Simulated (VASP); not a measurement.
# TlF: NMR shieldings

What are the shielding tensors of TlF? The cell has space group I4/mmm. The start is a cell from a database of measured crystal structures.

Calculated with VASP 6.6.1; LDA; plane waves and PAW (Tl_d, F), in the first sound run; inputs show where later runs differ.

**1. The starting structure**

Symmetry: I4/mmm, No. 139, tetragonal system. The conventional cell has a = 3.804 Å, b = 3.804 Å, c = 6.120 Å, α = 90.00°, β = 90.00°, γ = 90.00°. Nearest to Tl lie 4 F at 2.69 Å. Nearest to F lie 4 Tl at 2.69 Å. Farther neighbours and most contacts between anions are not listed.

As a file:

```cif
data_structure
_symmetry_space_group_name_H-M 'P 1'
_symmetry_Int_Tables_number 1
_cell_length_a 4.0742
_cell_length_b 4.0742
_cell_length_c 4.0742
_cell_angle_alpha 124.341
_cell_angle_beta 124.341
_cell_angle_gamma 82.633
_cell_volume 44.28
loop_
_atom_site_label
_atom_site_type_symbol
_atom_site_fract_x
_atom_site_fract_y
_atom_site_fract_z
_atom_site_occupancy
Tl1 Tl 0.00000 0.00000 0.00000 1
F2 F 0.50000 0.50000 0.00000 1
```

**2. Ground state**

The next steps need an insulator, so the gap is checked first.

INCAR reads:

```
SYSTEM = TlF
PREC = Accurate
ENCUT = 520
EDIFF = 1E-07
NELM = 100
ISMEAR = 0
SIGMA = 0.01
LREAL = .FALSE.
ALGO = Normal
GGA = CA
NBANDS = 16
LORBIT = 11
LWAVE = .FALSE.
LCHARG = .FALSE.
KPAR = 2
```

POSCAR reads:

```
TlF
1.0
   -1.9020000000      1.9020000000      3.0600000000
    1.9020000000     -1.9020000000      3.0600000000
    1.9020000000      1.9020000000     -3.0600000000
Tl F
1 1
Direct
    0.0000000000      0.0000000000      0.0000000000
    0.5000000000      0.5000000000      0.0000000000
```

KPOINTS reads:

```
Automatic mesh
0
Gamma
7 7 7
0 0 0
```

PAW data sets: Tl_d and F (PBE family, release 64).

The run is started by

```console
$ mpirun -np 2 vasp_std
```

Output:

```text
[banner, memory and clock lines left out]
running    2 mpi-ranks, on    1 nodes
 distrk:  each k-point on    1 cores,    2 groups
 distr:  one band on    1 cores,    1 groups

 POSCAR found type information on POSCAR TlF
 POSCAR found :  2 types and       2 ions
|                                                                             |
|               ----> ADVICE to this user running VASP <----                  |
|                                                                             |
|     You enforced a specific xc type in the INCAR file but a different       |
|     [... a line on the potential file left out ...]
|     I HOPE YOU KNOW WHAT YOU ARE DOING!                                     |
|                                                                             |

 LDA part: xc-table for (Slater(with rela. corr.)+CA(PZ))
 , standard interpolation
 POSCAR, INCAR and KPOINTS ok, starting setup
 FFT: planning ... GRIDC
 FFT: planning ... GRID_SOFT
 FFT: planning ... GRID
 WAVECAR not read
 entering main loop
       N       E                     dE             d eps       ncg     rms          rms(c)
DAV:   1     0.987875274875E+02    0.98788E+02   -0.10984E+04  1328   0.115E+03
DAV:   2    -0.673871976937E+01   -0.10553E+03   -0.10192E+03  1520   0.266E+02
DAV:   3    -0.954690774386E+01   -0.28082E+01   -0.28042E+01  1592   0.417E+01
DAV:   4    -0.955856668415E+01   -0.11659E-01   -0.11659E-01  1656   0.295E+00
DAV:   5    -0.955866534669E+01   -0.98663E-04   -0.98662E-04  1688   0.271E-01    0.545E+00
DAV:   6    -0.850825110522E+01    0.10504E+01   -0.43356E+00  1304   0.189E+01    0.315E+00
DAV:   7    -0.846293222955E+01    0.45319E-01   -0.38031E-01  1400   0.428E+00    0.154E+00
DAV:   8    -0.842893241222E+01    0.34000E-01   -0.78846E-02  1456   0.235E+00    0.265E-01
DAV:   9    -0.842853433216E+01    0.39808E-03   -0.63624E-03  1696   0.484E-01    0.946E-02
DAV:  10    -0.842864691254E+01   -0.11258E-03   -0.88617E-04  1504   0.240E-01    0.408E-02
DAV:  11    -0.842862905417E+01    0.17858E-04   -0.46930E-04  1448   0.157E-01    0.249E-02
DAV:  12    -0.842860718179E+01    0.21872E-04   -0.11586E-04  1464   0.714E-02    0.607E-03
DAV:  13    -0.842860638147E+01    0.80033E-06   -0.10233E-05  1584   0.216E-02    0.122E-03
DAV:  14    -0.842860642769E+01   -0.46221E-07   -0.51966E-07  1592   0.458E-03
   1 F= -.84286064E+01 E0= -.84286064E+01  d E =-.248849E-98
```

Elapsed: 15 s, on 2 MPI ranks of AMD EPYC 7R43, shared host; peak memory 0.25 GiB.

The logs omit lines about the potential files and the build; timing stands in the text.

OUTCAR, selected parts (step 2):

```text
ion  position               nearest neighbor table
   1  0.000  0.000  0.000-   2 2.69   2 2.69   2 2.69   2 2.69
   2  0.500  0.500  0.000-   1 2.69   1 2.69   1 2.69   1 2.69

  LATTYP: Found a body centered tetragonal cell.
 ALAT       =     3.8040000000
 C/A-ratio  =     1.6088328076

 Subroutine GETGRP returns: Found 16 space group operations
 (whereof 16 operations were pure point group operations)

The static configuration has the point symmetry D_4h.

 Found     40 irreducible k-points:

   k-points           NKPTS =     40   k-points in BZ     NKDIM =     40   number of bands    NBANDS=     16

   dimension x,y,z NGX =    30 NGY =   30 NGZ =   30
   dimension x,y,z NGXF=    60 NGYF=   60 NGZF=   60

   ENCUT  =  520.0 eV  38.22 Ry    6.18 a.u.   7.58  7.58  7.58*2*pi/ulx,y,z

   NELECT =      20.0000    total number of electrons

 k-points in reciprocal lattice and weights: Automatic mesh
   0.00000000  0.00000000  0.00000000       0.003
   0.14285714  0.00000000  0.00000000       0.023
   0.28571429  0.00000000 -0.00000000       0.023
   0.42857143  0.00000000 -0.00000000       0.023
   0.14285714  0.14285714 -0.00000000       0.023
   0.28571429  0.14285714 -0.00000000       0.047
   0.42857143  0.14285714 -0.00000000       0.047
  -0.42857143  0.14285714  0.00000000       0.047
  -0.28571429  0.14285714  0.00000000       0.047
[...]
-0.42857143  0.42857143  0.42857143       0.012
  -0.42857143 -0.42857143  0.42857143       0.006

 average (electrostatic) potential at core
       1 -85.4648       2 -75.2349

 E-fermi :   1.8890

 k-point     1 :       0.0000    0.0000    0.0000
  band No.  band energies     occupation
    ...
      6      -7.3420      2.00000
      7      -3.0996      2.00000
      8      -0.8732      2.00000
      9      -0.8732      2.00000
     10      -0.5901      2.00000
     11      10.3613      0.00000
     12      11.9643      0.00000
     13      11.9643      0.00000
     14      13.9038      0.00000
     15      14.5396      0.00000
    ...

 k-point     2 :       0.1429    0.0000    0.0000
  band No.  band energies     occupation
    ...
      6      -7.3739      2.00000
      7      -3.2106      2.00000
      8      -0.7903      2.00000
      9      -0.6547      2.00000
     10      -0.4134      2.00000
     11       8.9306      0.00000
     12      10.4815      0.00000
     13      11.4176      0.00000
     14      13.0850      0.00000
     15      15.3534      0.00000
    ...

 k-point     3 :       0.2857    0.0000   -0.0000
  band No.  band energies     occupation
    ...
      6      -7.4147      2.00000
      7      -3.3333      2.00000
      8      -0.6008      2.00000
      9      -0.5805      2.00000
     10       0.4482      2.00000
     11       6.2648      0.00000
     12       9.1695      0.00000
     13      10.4876      0.00000
     14      12.6941      0.00000
     15      15.9643      0.00000
    ...

  Total       -0.6241539     -0.6241539     -1.3083761      0.0000000      0.0000000      0.0000000
  in kB      -22.5839467    -22.5839467    -47.3413628      0.0000000      0.0000000      0.0000000
  external PRESSURE =     -30.8364187 kB  Pullay stress =       0.0000000 kB

  energy-cutoff  :      520.00
  volume of cell :       44.28
      direct lattice vectors                 reciprocal lattice vectors
    -1.902000000  1.902000000  3.060000000     0.000000000  0.262881178  0.163398693
     1.902000000 -1.902000000  3.060000000     0.262881178  0.000000000  0.163398693
     1.902000000  1.902000000 -3.060000000     0.262881178  0.262881178  0.000000000

 POSITION                                       TOTAL-FORCE (eV/Angst)
 -----------------------------------------------------------------------------------
      0.00000      0.00000      0.00000        -0.000000     -0.000000     -0.000000
      0.00000      0.00000      3.06000         0.000000      0.000000      0.000000
 -----------------------------------------------------------------------------------
    total drift:                                0.000000     -0.000000      0.000000

  FREE ENERGIE OF THE ION-ELECTRON SYSTEM (eV)
  ---------------------------------------------------
  free  energy   TOTEN  =        -8.4286064277 eV

  energy  without entropy=       -8.4286064277  energy(sigma->0) =       -8.42860643

 total charge
# of ion       s       p       d       tot
------------------------------------------
    1        1.291   0.122   9.676  11.089
    2        1.735   4.264   0.000   5.999
--------------------------------------------------
tot          3.026   4.386   9.676  17.088

[... 3 further parts left out ...]
```

The gap is read on the k-mesh alone, so it is an upper bound where the band edges lie off the mesh. The PAW data sets were made with PBE, though LDA sets exist; this is a small mismatch.

This step gave:

| Quantity | Value |
| --- | --- |
| free energy (TOTEN) | -8.429 eV |
| Fermi energy | 1.889 eV |
| pressure | -3.084 GPa |
| gap on the k-mesh | 2.403 eV |
| least direct gap on the k-mesh | 2.405 eV |

The cell has a gap of 2.40 eV on this mesh and a pressure of -3.1 GPa, which holds the misfit of the given cell and coordinates with this functional, and any error of cutoff, mesh and data sets. Spin-orbit coupling is left out, which can shift or reorder these edges.

(Continued in part 2 of 2.)

[Lines on the potential files, build, host, timing and source positions are cut from VASP's logs without a mark.]

[Logs are printed without paths, hosts, clocks, repeated set-up lines and the standing remarks that a program may print on its own settings, such as how far it seeks lower states.]

[Hosts, paths, dates, database ids (printed as entryN), source tags and the programs' standing remarks are cut or masked in the printed files.]
